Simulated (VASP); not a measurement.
# NaTl in VASP: a series of runs, part 2 of 3

VASP 6.6.1. The steps go on from the part before.

### Step 3. Electric field gradients, PBEsol (equal xx and yy strain of -2 %)

INCAR

```
PREC = Accurate
ENCUT = 520
EDIFF = 1E-8
ISMEAR = -1
SIGMA = 0.05
LREAL = False
LASPH = True
NELM = 100
ALGO = Normal
ISIF = 2
LWAVE = False
LCHARG = False
GGA = PS
LEFG = True
NBANDS = 28
```

KPOINTS

```
Automatic mesh
0
Gamma
  10 10 10
```

POSCAR

```
NaTl
1.0
    0.0000000000      3.6605940000      3.7353000000
    3.6605940000      0.0000000000      3.7353000000
    3.6605940000      3.6605940000      0.0000000000
Na Tl
2 2
Direct
    0.5000000000      0.5000000000      0.5000000000
    0.7500000000      0.7500000000      0.7500000000
    0.0000000000      0.0000000000      0.0000000000
    0.2500000000      0.2500000000      0.2500000000
```

Potentials or basis: VASP PAW PBE potentials, release 64 (Na_pv, Tl_d).

On the command line:

```console
$ cat potpaw_PBE.64/Na_pv/POTCAR potpaw_PBE.64/Tl_d/POTCAR > POTCAR
$ mpirun -np 1 vasp_std > vasp.out
```

OUTCAR:

```text
PREC = Accurate
   ENCUT = 520
   EDIFF = 1E-8
   ISMEAR = -1
   LREAL = False
   LASPH = True
   NELM = 100
   ISIF = 2
   GGA = PS

 ion  position               nearest neighbor table
   1  0.500  0.500  0.500-   4 3.19   4 3.19   4 3.19   4 3.19
   2  0.750  0.750  0.750-   3 3.19   3 3.19   3 3.19   3 3.19
   3  0.000  0.000  0.000-   2 3.19   2 3.19   2 3.19   2 3.19   4 3.19   4 3.19   4 3.19   4 3.19

   4  0.250  0.250  0.250-   3 3.19   3 3.19   3 3.19   1 3.19   3 3.19   1 3.19   1 3.19   1 3.19

  LATTYP: Found a body centered tetragonal cell.
 ALAT       =     5.1768616811
 C/A-ratio  =     1.4430750636

  Lattice vectors:

 A1 = (  -3.6605940000,   0.0000000000,   3.7353000000)
 A2 = (   3.6605940000,   0.0000000000,   3.7353000000)
 A3 = (   0.0000000000,   3.6605940000,  -3.7353000000)

Analysis of symmetry for initial positions (statically):
=====================================================================
 Subroutine PRICEL returns:
 Original cell was already a primitive cell.

 Routine SETGRP: Setting up the symmetry group for a
 body centered tetragonal supercell.

 Subroutine GETGRP returns: Found 16 space group operations
 (whereof  8 operations were pure point group operations)
 out of a pool of 16 trial point group operations.

The static configuration has the point symmetry D_2d.
 The point group associated with its full space group is D_4h.

Analysis of symmetry for dynamics (positions and initial velocities):
=====================================================================
 Subroutine PRICEL returns:
 Original cell was already a primitive cell.

 Routine SETGRP: Setting up the symmetry group for a
 body centered tetragonal supercell.

 Subroutine GETGRP returns: Found 16 space group operations
 (whereof  8 operations were pure point group operations)
 out of a pool of 16 trial point group operations.

The dynamic configuration has the point symmetry D_2d.
 The point group associated with its full space group is D_4h.

 Subroutine INISYM returns: Found 16 space group operations
 (whereof  8 operations are pure point group operations),
 and found     1 'primitive' translations

----------------------------------------------------------------------------------------

                                     Primitive cell

  volume of cell :     100.1057

  direct lattice vectors                    reciprocal lattice vectors
     0.000000000  3.660594000  3.735300000    -0.136589854  0.136589854  0.133858057
     3.660594000  0.000000000  3.735300000     0.136589854 -0.136589854  0.133858057
     3.660594000  3.660594000  0.000000000     0.136589854  0.136589854 -0.133858057

  length of vectors
     5.229953587  5.229953587  5.176861681     0.235013948  0.235013948  0.235013948

  position of ions in fractional coordinates (direct lattice)
     0.500000000  0.500000000  0.500000000
     0.750000000  0.750000000  0.750000000
     0.000000000  0.000000000  0.000000000
     0.250000000  0.250000000  0.250000000

  ion indices of the primitive-cell ions
   primitive index   ion index
[... 90 lines left out ...]
   EFERMI =   0.00;   METHOD = LEGACY
   ISMEAR =    -1;   SIGMA  =   0.05  broadening in eV -4-tet -1-fermi 0-gaus
   EFERMI_NEDOS =   21; number of points for ismear=-14 and -15
   IALGO  =     38    algorithm
   IMIX   =      4    mixing-type and parameters
     AMIX     =   0.40;   BMIX     =  1.00
     AMIX_MAG =   1.60;   BMIX_MAG =  1.00
  volume/ion in A,a.u.               =      25.03       168.89
  Fermi-wavevector in a.u.,A,eV,Ry     =   1.205800  2.278632 19.782241  1.453954
  Thomas-Fermi vector in A             =   2.341486
   LORBIT       =      0    0 simple, 1 ext, 2 COOP (PROOUT), +10 PAW based schemes
   GGA     = PS    functional components
   LHFCALC =     F    Hartree Fock is set to
   AEXX    =    0.0000 exact exchange contribution
   IVDW    =     0    specifies the selected vdW correction
   LEPSILON=     F    determine dielectric tensor
   LRPA    =     F    only Hartree local field effects (RPA)
 non-spin polarized calculation
  energy-cutoff  :      520.00
  volume of cell :      100.11
 maximum number of plane-waves:      2718
   NGX = 19   NGY = 19   NGZ = 19

 number of electron      40.0000011 magnetization

 Free energy of the ion-electron system (eV)
  ---------------------------------------------------
  ext. energy  EPLUGINS =         0.00000000
  ---------------------------------------------------
  free energy    TOTEN  =        -8.57418829 eV

  energy without entropy =       -8.56568176  energy(sigma->0) =       -8.56993503

 E-fermi :   4.8394     XC(G=0):  -9.3562

 val. band max:        4.8134242162   @ k =   0.5000   0.4000   0.0000
 cond. band min:       4.9028956430   @ k =  -0.4000   0.1000   0.0000
 fundamental gap:      0.0894714269
 Fermi energy:         4.8394344710

 k-point     1 :       0.0000    0.0000    0.0000
  band No.  band energies     occupation
      1     -20.0502      2.00000
      2     -20.0463      2.00000
      3     -20.0463      2.00000
      4     -20.0035      2.00000
      5     -20.0023      2.00000
      6     -20.0023      2.00000
[... 733 lines left out ...]
     27      11.5772      0.00000
     28      12.2864      0.00000

 [... further k-points ...]

------------------------ aborting loop because EDIFF is reached ----------------------------------------

  FORCE on cell =-STRESS in cart. coord.  units (eV):
  Direction    XX          YY          ZZ          XY          YZ          ZX
  --------------------------------------------------------------------------------------
  -------------------------------------------------------------------------------------
  Total        0.7289820      0.7289820      0.6407072      0.0000000     -0.0000000      0.0000000
  in kB       11.6672577     11.6672577     10.2544319      0.0000000     -0.0000000      0.0000000
  external PRESSURE =      11.1963158 kB  Pullay stress =       0.0000000 kB

 VOLUME and BASIS-vectors are now :
 -----------------------------------------------------------------------------
  energy-cutoff  :      520.00
  volume of cell :      100.11
      direct lattice vectors                 reciprocal lattice vectors
     0.000000000  3.660594000  3.735300000    -0.136589854  0.136589854  0.133858057
     3.660594000  0.000000000  3.735300000     0.136589854 -0.136589854  0.133858057
     3.660594000  3.660594000  0.000000000     0.136589854  0.136589854 -0.133858057

 POSITION                                       TOTAL-FORCE (eV/Angst)
 -----------------------------------------------------------------------------------
      3.66059      3.66059      3.73530         0.000000      0.000000      0.000000
      5.49089      5.49089      5.60295        -0.000000     -0.000000     -0.000000
      0.00000      0.00000      0.00000         0.000000     -0.000000     -0.000000
      1.83030      1.83030      1.86765         0.000000     -0.000000      0.000000
 -----------------------------------------------------------------------------------
    total drift:                               -0.000000      0.000000      0.000000

  FREE ENERGIE OF THE ION-ELECTRON SYSTEM (eV)
  ---------------------------------------------------
  free  energy   TOTEN  =        -8.5741882942 eV

  energy  without entropy=       -8.5656817609  energy(sigma->0) =       -8.56993503

 Electric field gradients (V/A^2)
---------------------------------------------------------------------
 ion       V_xx      V_yy      V_zz      V_xy      V_xz      V_yz
---------------------------------------------------------------------
   1      -0.255    -0.255     0.510     0.001     0.000     0.000
   2      -0.255    -0.255     0.510     0.001     0.000     0.000
   3      -3.726    -3.726     7.452    -0.002    -0.001    -0.001
   4      -3.726    -3.726     7.452    -0.002    -0.001    -0.001
---------------------------------------------------------------------

 Electric field gradients after diagonalization (V/A^2)
 (convention: |V_zz| > |V_xx| > |V_yy|)
----------------------------------------------------------------------
 ion       V_xx      V_yy      V_zz     asymmetry (V_yy - V_xx)/ V_zz
----------------------------------------------------------------------
   1      -0.256    -0.254     0.510       0.005
   2      -0.256    -0.254     0.510       0.005
   3      -3.728    -3.725     7.452       0.000
   4      -3.728    -3.725     7.452       0.000
----------------------------------------------------------------------

           NMR quadrupolar parameters

 Cq : quadrupolar parameter    Cq=e*Q*V_zz/h
 eta: asymmetry parameters     (V_yy - V_xx)/ V_zz
 Q  : nuclear electric quadrupole moment in mb (millibarn)
----------------------------------------------------------------------
 ion       Cq(MHz)       eta       Q (mb)
----------------------------------------------------------------------
   1       0.001       0.005       1.000
   2       0.001       0.005       1.000
   3       0.018       0.000       1.000
   4       0.018       0.000       1.000
----------------------------------------------------------------------
```

OSZICAR:

```text
N       E                     dE             d eps       ncg     rms          rms(c)
DAV:   1     0.324745886285E+03    0.32475E+03   -0.20868E+04  5716   0.153E+03
DAV:   2     0.921178528252E+01   -0.31553E+03   -0.30766E+03  5752   0.410E+02
DAV:   3    -0.841247333941E+01   -0.17624E+02   -0.17454E+02  6424   0.994E+01
DAV:   4    -0.875493377841E+01   -0.34246E+00   -0.34206E+00  6460   0.138E+01
DAV:   5    -0.876532132476E+01   -0.10388E-01   -0.10387E-01  7056   0.236E+00    0.288E+00
DAV:   6    -0.862207002675E+01    0.14325E+00   -0.19942E-01  6524   0.347E+00    0.189E+00
DAV:   7    -0.857798355502E+01    0.44086E-01   -0.80133E-02  6936   0.218E+00    0.907E-01
DAV:   8    -0.857419984523E+01    0.37837E-02   -0.11288E-02  6356   0.596E-01    0.656E-02
DAV:   9    -0.857418294168E+01    0.16904E-04   -0.53854E-04  6124   0.137E-01    0.387E-02
DAV:  10    -0.857418829573E+01   -0.53540E-05   -0.26726E-05  7244   0.362E-02    0.740E-03
DAV:  11    -0.857418816080E+01    0.13493E-06   -0.26071E-06  7048   0.167E-02    0.356E-03
DAV:  12    -0.857418821929E+01   -0.58491E-07   -0.25997E-07  6192   0.342E-03    0.917E-04
DAV:  13    -0.857418828970E+01   -0.70409E-07   -0.17992E-08  4660   0.877E-04    0.188E-04
DAV:  14    -0.857418829421E+01   -0.45084E-08   -0.22666E-09  3120   0.388E-04
   1 F= -.85741883E+01 E0= -.85699350E+01  d E =-.850653E-02
```

stdout:

```text
POSCAR found type information on POSCAR NaTl
 POSCAR found :  2 types and       4 ions
 scaLAPACK will be used
 -----------------------------------------------------------------------------
|                                                                             |
|                                                                             |
|     You enforced a specific xc type in the INCAR file but a different       |
|     I HOPE YOU KNOW WHAT YOU ARE DOING!                                     |
|                                                                             |
 -----------------------------------------------------------------------------

 LDA part: xc-table for (Slater+PW92), standard interpolation
 POSCAR, INCAR and KPOINTS ok, starting setup
 FFT: planning ... GRIDC
 FFT: planning ... GRID_SOFT
 FFT: planning ... GRID
 WAVECAR not read
 entering main loop
ion   1

ion   2

ion   3

ion   4
```

Run time: 4.8 min. Hardware: 1 thread of Intel Xeon (Emerald Rapids), shared host; peak memory 0.4 GiB.

What came out:

```yaml
Free_energy: -8.5742 eV
Pressure: 1.1 GPa
Band_gap_on_the_k_mesh: zero (bands 20 and 21 overlap by 1.21 eV)
Largest_electric_field_gradient_by_atom: Na +0.5; Tl +7.5 V/Å²
```

Levels at points of the mesh, in eV from the Fermi level:
```
           k point  band 16  band 17  band 18  band 19  band 20  band 21  band 22  band 23  band 24  band 25
(0.00, 0.00, 0.00)   -11.41    -9.20    -2.69     0.78     0.84     0.84     1.67     1.67     1.74     2.33
(0.50, 0.00, 0.00)   -11.38    -7.81    -5.76    -1.25    -0.48    -0.38     2.27     2.36     3.33     5.86
(0.50, 0.50, 0.00)   -11.35    -6.75    -6.75    -1.68    -1.68    -0.09    -0.09     6.29     6.29     6.97
(0.50, 0.00, 0.50)   -11.36    -6.70    -6.70    -1.76    -1.76    -0.18    -0.18     6.25     6.25     6.97
```

Electric field gradients, principal values (V/Å²):
```tsv
atom	least	middle	greatest (by size)
1 Na	-0.254	-0.256	0.510
2 Na	-0.254	-0.256	0.510
3 Tl	-3.725	-3.728	7.452
4 Tl	-3.725	-3.728	7.452
```

Caveat: the cell differs from its parent crystal (equal xx and yy strain of -2 %); without QUAD_EFG the Cq values of the log hold for a quadrupole moment of 1 mb, not for the nuclei; the PAW data sets were made with another functional, which shifts forces and pressure a little; spin-orbit coupling is left out, which moves the levels of the heavy elements.

### Step 4. Electric field gradients, PBEsol (equal xx and yy strain of +1 %)

INCAR

```
SYSTEM = NaTl
  PREC = Accurate
  ENCUT = 520
  EDIFF = 1E-8
  ISMEAR = -1
  SIGMA = 0.05
  LREAL = .False.
  LASPH = .True.
  NELM = 100
  ALGO = Normal
  ISIF = 2
  LWAVE = .False.
  LCHARG = .False.
  GGA = PS
  LEFG = .True.
  NBANDS = 28
```

KPOINTS

```
Automatic mesh
0
Gamma
  10 10 10
  0 0 0
```

POSCAR

```
NaTl
1.0
    0.0000000000      3.7726530000      3.7353000000
    3.7726530000      0.0000000000      3.7353000000
    3.7726530000      3.7726530000      0.0000000000
Na Tl
2 2
Direct
    0.5000000000      0.5000000000      0.5000000000
    0.7500000000      0.7500000000      0.7500000000
    0.0000000000      0.0000000000      0.0000000000
    0.2500000000      0.2500000000      0.2500000000
```

Potentials or basis: VASP PAW PBE potentials, release 64 (Na_pv, Tl_d).

On the command line:

```console
$ cat potpaw_PBE.64/Na_pv/POTCAR potpaw_PBE.64/Tl_d/POTCAR > POTCAR
$ mpirun -np 1 vasp_std > vasp.out
```

OUTCAR:

```text
SYSTEM = NaTl
   PREC = Accurate
   ENCUT = 520
   EDIFF = 1E-8
   ISMEAR = -1
   LREAL = .False.
   LASPH = .True.
   NELM = 100
   ISIF = 2
   GGA = PS

 ion  position               nearest neighbor table
   1  0.500  0.500  0.500-   4 3.26   4 3.26   4 3.26   4 3.26
   2  0.750  0.750  0.750-   3 3.26   3 3.26   3 3.26   3 3.26
   3  0.000  0.000  0.000-   2 3.26   2 3.26   4 3.26   4 3.26   4 3.26   4 3.26   2 3.26   2 3.26

   4  0.250  0.250  0.250-   3 3.26   3 3.26   1 3.26   1 3.26   3 3.26   1 3.26   3 3.26   1 3.26

  LATTYP: Found a body centered tetragonal cell.
 ALAT       =     5.3353370387
 C/A-ratio  =     1.4002114479
[... 975 lines left out ...]
 ion       V_xx      V_yy      V_zz      V_xy      V_xz      V_yz
---------------------------------------------------------------------
   1       0.110     0.110    -0.220    -0.002    -0.002    -0.002
   2       0.110     0.110    -0.220    -0.002    -0.002    -0.002
   3       1.309     1.309    -2.619    -0.001    -0.001    -0.001
   4       1.309     1.309    -2.619    -0.001    -0.001    -0.001
---------------------------------------------------------------------

 Electric field gradients after diagonalization (V/A^2)
 (convention: |V_zz| > |V_xx| > |V_yy|)
----------------------------------------------------------------------
 ion       V_xx      V_yy      V_zz     asymmetry (V_yy - V_xx)/ V_zz
----------------------------------------------------------------------
   1       0.112     0.108    -0.220       0.021
   2       0.112     0.108    -0.220       0.021
   3       1.310     1.309    -2.619       0.000
   4       1.310     1.309    -2.619       0.000
----------------------------------------------------------------------

           NMR quadrupolar parameters

 Cq : quadrupolar parameter    Cq=e*Q*V_zz/h
 eta: asymmetry parameters     (V_yy - V_xx)/ V_zz
 Q  : nuclear electric quadrupole moment in mb (millibarn)
----------------------------------------------------------------------
 ion       Cq(MHz)       eta       Q (mb)
----------------------------------------------------------------------
   1      -0.001       0.021       1.000
   2      -0.001       0.021       1.000
   3      -0.006       0.000       1.000
   4      -0.006       0.000       1.000
----------------------------------------------------------------------
```

stdout:

```text
POSCAR found type information on POSCAR NaTl
 POSCAR found :  2 types and       4 ions
 scaLAPACK will be used
 -----------------------------------------------------------------------------
|                                                                             |
|                                                                             |
|     You enforced a specific xc type in the INCAR file but a different       |
|     I HOPE YOU KNOW WHAT YOU ARE DOING!                                     |
|                                                                             |
 -----------------------------------------------------------------------------

 LDA part: xc-table for (Slater+PW92), standard interpolation
 POSCAR, INCAR and KPOINTS ok, starting setup
 FFT: planning ... GRIDC
 FFT: planning ... GRID_SOFT
 FFT: planning ... GRID
 WAVECAR not read
 entering main loop
ion   1

ion   2

ion   3

ion   4
```

Run time: 4.9 min. Hardware: 1 thread of Intel Xeon (Emerald Rapids), shared host; peak memory 0.41 GiB.

What came out:

```
Free energy                             : -8.5898 eV
Pressure                                : -0.4 GPa
Band gap on the k mesh                  : zero (bands 20 and 21 overlap by 1.15 eV)
Largest electric field gradient by atom : Na -0.2; Tl -2.6 V/Å²
```

Electric field gradients, principal values (V/Å²):
| atom | least | middle | greatest (by size) |
| --- | --- | --- | --- |
| 1 Na | 0.108 | 0.112 | -0.220 |
| 2 Na | 0.108 | 0.112 | -0.220 |
| 3 Tl | 1.309 | 1.310 | -2.619 |
| 4 Tl | 1.309 | 1.310 | -2.619 |

Caveat: the cell differs from its parent crystal (equal xx and yy strain of +1 %); without QUAD_EFG the Cq values of the log hold for a quadrupole moment of 1 mb, not for the nuclei; the PAW data sets were made with another functional, which shifts forces and pressure a little; spin-orbit coupling is left out, which moves the levels of the heavy elements.

(Continued in part 3 of 3.)

The gap in the log of VASP goes by the Fermi energy; the results here count the filled bands.